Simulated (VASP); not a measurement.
## HCl: band edges, masses and strain

Aim: the gap of HCl, the masses at its band edges and their response to strain. The start is a computed cell from the Materials Project.

Main program and level: VASP 6.6.1; PBEsol; plane waves and PAW (H, Cl), in the first sound run; inputs show where later runs differ.

## Step 1: Starting point

The structure is orthorhombic, space group Imm2 (No. 44). The conventional cell has a = 4.251 Å, b = 5.748 Å, c = 4.344 Å, α = 90.00°, β = 90.00°, γ = 90.00°. Nearest to H lie 1 Cl at 1.28 Å. Nearest to Cl lie 1 H at 1.28 Å. Farther neighbours and most contacts between anions are not listed.

## Step 2: Relaxation of the atoms

The cell is kept as given; the atoms are relaxed first, so that no residual force shifts the band edges.

INCAR reads:

```
SYSTEM = HCl
PREC = Accurate
ENCUT = 400
EDIFF = 1E-06
NELM = 100
ISMEAR = 0
SIGMA = 0.02
LREAL = .FALSE.
ALGO = Normal
GGA = PS
NBANDS = 10
LORBIT = 11
LWAVE = .FALSE.
LCHARG = .FALSE.
KPAR = 4
IBRION = 2
NSW = 40
ISIF = 2
EDIFFG = -0.005
```

POSCAR reads:

```
HCl
1.0
   -2.1253690000      2.8741810000      2.1719040000
    2.1253690000     -2.8741810000      2.1719040000
    2.1253690000      2.8741810000     -2.1719040000
H Cl
1 1
Direct
    0.6865240000      0.6865240000      0.0000000000
    0.9814760000      0.9814760000      0.0000000000
```

KPOINTS reads:

```
Automatic mesh
0
Gamma
10 10 10
0 0 0
```

PAW data sets: H and Cl (PBE family, release 64).

On the command line:

```bash
> mpirun -np 4 vasp_std
```

The log of the run:

```text
[banner, memory and clock lines left out]
running    4 mpi-ranks, on    1 nodes
 distrk:  each k-point on    1 cores,    4 groups
 distr:  one band on    1 cores,    1 groups

 POSCAR found type information on POSCAR H Cl
 POSCAR found :  2 types and       2 ions
|                                                                             |
|               ----> ADVICE to this user running VASP <----                  |
|                                                                             |
|     You enforced a specific xc type in the INCAR file but a different       |
|     [... a line on the potential file left out ...]
|     I HOPE YOU KNOW WHAT YOU ARE DOING!                                     |
|                                                                             |

 LDA part: xc-table for (Slater+PW92), standard interpolation
 POSCAR, INCAR and KPOINTS ok, starting setup
 FFT: planning ... GRIDC
 FFT: planning ... GRID_SOFT
 FFT: planning ... GRID
 WAVECAR not read
 entering main loop
       N       E                     dE             d eps       ncg     rms          rms(c)
DAV:   1     0.235314355893E+02    0.23531E+02   -0.27170E+03  3436   0.493E+02
DAV:   2    -0.457115290820E+01   -0.28103E+02   -0.27298E+02  4220   0.101E+02
DAV:   3    -0.631719390214E+01   -0.17460E+01   -0.17444E+01  4194   0.265E+01
DAV:   4    -0.632907985252E+01   -0.11886E-01   -0.11884E-01  4370   0.259E+00
DAV:   5    -0.632918024560E+01   -0.10039E-03   -0.10039E-03  4498   0.217E-01    0.750E+00
DAV:   6    -0.618622294162E+01    0.14296E+00   -0.22584E-01  3906   0.229E+00    0.423E+00
DAV:   7    -0.615765614609E+01    0.28567E-01   -0.12855E-01  4014   0.183E+00    0.110E+00
DAV:   8    -0.615898364745E+01   -0.13275E-02   -0.95217E-03  3806   0.612E-01    0.187E-01
DAV:   9    -0.615920740870E+01   -0.22376E-03   -0.43441E-04  4082   0.146E-01    0.850E-02
DAV:  10    -0.615944718273E+01   -0.23977E-03   -0.18640E-04  3750   0.863E-02    0.236E-02
DAV:  11    -0.615945765799E+01   -0.10475E-04   -0.92663E-06  4436   0.190E-02    0.271E-02
DAV:  12    -0.615946068833E+01   -0.30303E-05   -0.24388E-06  3786   0.102E-02    0.441E-03
DAV:  13    -0.615946105099E+01   -0.36266E-06   -0.58219E-07  3998   0.441E-03
   1 F= -.61594611E+01 E0= -.61594611E+01  d E =-.615946E+01
 curvature:   0.00 expect dE= 0.000E+00 dE for cont linesearch  0.000E+00
 trial: gam= 0.00000 g(F)=  0.777E-02 g(S)=  0.000E+00 ort = 0.000E+00 (trialstep = 0.100E+01)
 search vector abs. value=  0.777E-02
 bond charge predicted
       N       E                     dE             d eps       ncg     rms          rms(c)
DAV:   1    -0.615539588241E+01    0.40648E-02   -0.49996E-01  3424   0.415E+00    0.659E-01
DAV:   2    -0.615646593802E+01   -0.10701E-02   -0.17855E-02  3598   0.108E+00    0.151E-01
DAV:   3    -0.615625200785E+01    0.21393E-03   -0.59714E-04  4134   0.168E-01    0.851E-02
DAV:   4    -0.615622569319E+01    0.26315E-04   -0.22363E-04  3808   0.974E-02    0.317E-02
DAV:   5    -0.615622462064E+01    0.10726E-05   -0.32802E-05  3788   0.357E-02    0.294E-02
DAV:   6    -0.615622443694E+01    0.18369E-06   -0.21250E-06  3750   0.113E-02
   2 F= -.61562244E+01 E0= -.61562244E+01  d E =0.323661E-02
 trial-energy change:    0.003237  1 .order    0.002964   -0.007770    0.013699
 step:   0.3447(harm=  0.3619)  dis= 0.00472  next Energy=    -6.160789 (dE=-0.133E-02)
 bond charge predicted
       N       E                     dE             d eps       ncg     rms          rms(c)
DAV:   1    -0.616040246084E+01   -0.41778E-02   -0.21357E-01  3422   0.269E+00    0.453E-01
DAV:   2    -0.616088937453E+01   -0.48691E-03   -0.78615E-03  3586   0.716E-01    0.968E-02
DAV:   3    -0.616079804766E+01    0.91327E-04   -0.24939E-04  4144   0.110E-01    0.545E-02
DAV:   4    -0.616078765384E+01    0.10394E-04   -0.10079E-04  3786   0.653E-02    0.190E-02
DAV:   5    -0.616078799621E+01   -0.34237E-06   -0.15297E-05  3784   0.245E-02    0.196E-02
DAV:   6    -0.616078815148E+01   -0.15526E-06   -0.94312E-07  2134   0.756E-03
   3 F= -.61607882E+01 E0= -.61607882E+01  d E =-.132710E-02
 curvature:  -0.18 expect dE=-0.205E-09 dE for cont linesearch -0.205E-09
 trial: gam= 0.00000 g(F)=  0.113E-08 g(S)=  0.000E+00 ort =-0.297E-05 (trialstep = 0.869E+00)
 search vector abs. value=  0.123E-08
 reached required accuracy - stopping structural energy minimisation
```

Wall time 22 s (4 MPI ranks of AMD EPYC 7R43, shared host); peak memory 0.65 GiB.

The logs omit lines about the potential files and the build; timing stands in the text.

OUTCAR, selected parts (step 2):

```text
ion  position               nearest neighbor table
   1  0.687  0.687  0.000-   2 1.28
   2  0.981  0.981  0.000-   1 1.28

  LATTYP: Found a body centered orthorhombic cell.
 ALAT       =     4.2507380000
 B/A-ratio  =     1.0218950215
 C/A-ratio  =     1.3523209382

 Subroutine GETGRP returns: Found  4 space group operations
 (whereof  4 operations were pure point group operations)

The static configuration has the point symmetry C_2v.

 Found    171 irreducible k-points:

   k-points           NKPTS =    171   k-points in BZ     NKDIM =    171   number of bands    NBANDS=     10

   dimension x,y,z NGX =    28 NGY =   28 NGZ =   28
   dimension x,y,z NGXF=    56 NGYF=   56 NGZF=   56

   ENCUT  =  400.0 eV  29.40 Ry    5.42 a.u.   6.82  6.82  6.82*2*pi/ulx,y,z

   NELECT =       8.0000    total number of electrons

 k-points in reciprocal lattice and weights: Automatic mesh
   0.00000000  0.00000000  0.00000000       0.001
   0.10000000  0.00000000 -0.00000000       0.004
   0.20000000  0.00000000 -0.00000000       0.004
   0.30000000  0.00000000 -0.00000000       0.004
   0.40000000  0.00000000 -0.00000000       0.004
   0.50000000  0.00000000  0.00000000       0.002
   0.00000000  0.10000000 -0.00000000       0.004
   0.10000000  0.10000000 -0.00000000       0.008
   0.20000000  0.10000000 -0.00000000       0.008
[...]
-0.40000000 -0.40000000  0.40000000       0.002
   0.50000000  0.50000000  0.50000000       0.001

 average (electrostatic) potential at core
       1 -40.3228       2 -97.4224

 E-fermi :  -3.7181

 k-point     1 :       0.0000    0.0000    0.0000
  band No.  band energies     occupation
      1     -17.5380      2.00000
      2      -7.5771      2.00000
      3      -3.8713      2.00000
      4      -3.8617      2.00000
      5       1.2242      0.00000
      6       4.9093      0.00000
      7       7.9849      0.00000
      8       8.8810      0.00000
      9       9.7121      0.00000
    ...

 k-point     2 :       0.1000    0.0000   -0.0000
  band No.  band energies     occupation
      1     -17.5238      2.00000
      2      -7.6501      2.00000
      3      -3.9222      2.00000
      4      -3.8758      2.00000
      5       1.4707      0.00000
      6       4.9439      0.00000
      7       7.8040      0.00000
      8       8.9064      0.00000
      9       9.5724      0.00000
    ...

 k-point     3 :       0.2000    0.0000   -0.0000
  band No.  band energies     occupation
      1     -17.4858      2.00000
      2      -7.8360      2.00000
      3      -4.0406      2.00000
      4      -3.9121      2.00000
      5       2.1474      0.00000
      6       4.9832      0.00000
      7       7.5370      0.00000
      8       8.5751      0.00000
      9       9.7264      0.00000
    ...

  Total       -0.0908902     -0.1819469     -0.0028409      0.0000000      0.0000000      0.0000000
  in kB       -2.7439659     -5.4929560     -0.0857656      0.0000000      0.0000000      0.0000000
  external PRESSURE =      -2.7742292 kB  Pullay stress =       0.0000000 kB

  energy-cutoff  :      400.00
  volume of cell :       53.07
      direct lattice vectors                 reciprocal lattice vectors
    -2.125369000  2.874181000  2.171904000     0.000000000  0.173962600  0.230212753
     2.125369000 -2.874181000  2.171904000     0.235253267  0.000000000  0.230212753
     2.125369000  2.874181000 -2.171904000     0.235253267  0.173962600  0.000000000

 POSITION                                       TOTAL-FORCE (eV/Angst)
 -----------------------------------------------------------------------------------
      0.00000      0.00000      2.97741        -0.000000     -0.000000      0.000108
      0.00000      0.00000      4.26806         0.000000      0.000000     -0.000108
 -----------------------------------------------------------------------------------
    total drift:                               -0.000002     -0.000002     -0.000470

  FREE ENERGIE OF THE ION-ELECTRON SYSTEM (eV)
  ---------------------------------------------------
  free  energy   TOTEN  =        -6.1607881515 eV

  energy  without entropy=       -6.1607881515  energy(sigma->0) =       -6.16078815

 reached required accuracy - stopping structural energy minimisation

 total charge
# of ion       s       p       d       tot
------------------------------------------
    1        0.530   0.049   0.000   0.580
    2        1.587   3.541   0.000   5.128
--------------------------------------------------
tot          2.117   3.590   0.000   5.707

[... 3 further parts left out ...]
```

CONTCAR:

```
HCl
   1.00000000000000
    -2.1253690000000001    2.8741810000000001    2.1719040000000001
     2.1253690000000001   -2.8741810000000001    2.1719040000000001
     2.1253690000000001    2.8741810000000001   -2.1719040000000001
  H               Cl
     1     1
Direct
     0.6854374479626142    0.6854374479626142    0.0000000000000000
     0.9825625520373851    0.9825625520373851    0.0000000000000000
```

The gap is read on the k-mesh alone, so it is an upper bound where the band edges lie off the mesh. The PAW data sets were made with PBE, which is usual practice but a small mismatch for other functionals. The run keeps the 4 symmetry operations of its start, so it cannot find a distortion of lower symmetry.

Step by step:

| step | energy less that of the first step (eV) | largest force (eV/Å) |
| --- | --- | --- |
| 1 | 0.0000 | 0.2838 |
| 2 | 0.0032 | 0.5003 |
| 3 | -0.0013 | 0.0001 |

This step gave:

| Quantity | Value |
| --- | --- |
| SCF cycles | 25 |
| electrons | 8 |
| bands | 10 |
| irreducible k-points | 171 |
| symmetry operations | 4 |
| free energy (TOTEN) | -6.161 eV |
| Fermi energy | -3.718 eV |
| pressure | -0.2774 GPa |
| metallic | no |
| valence top at k | 0, 0, 0 |
| conduction bottom at k | 0, 0, 0 |
| least direct gap at k | 0, 0, 0 |
| gap on the k-mesh | 5.086 eV |
| least direct gap on the k-mesh | 5.086 eV |

The relaxation ends 0.7 meV an atom lower, with a largest force of 1.1e-4 eV/Å.

(Part 1 of 10 ends here.)

[Lines on the potential files, build, host, timing and source positions are cut from VASP's logs without a mark.]

[Logs are printed without paths, hosts, clocks, repeated set-up lines and the standing remarks that a program may print on its own settings, such as how far it seeks lower states.]

[Hosts, paths, dates, database ids (printed as entryN), source tags and the programs' standing remarks are cut or masked in the printed files.]

[In band tables of VASP the shares of atoms and orbitals are scaled to a sum of 1 inside the atoms' spheres.]
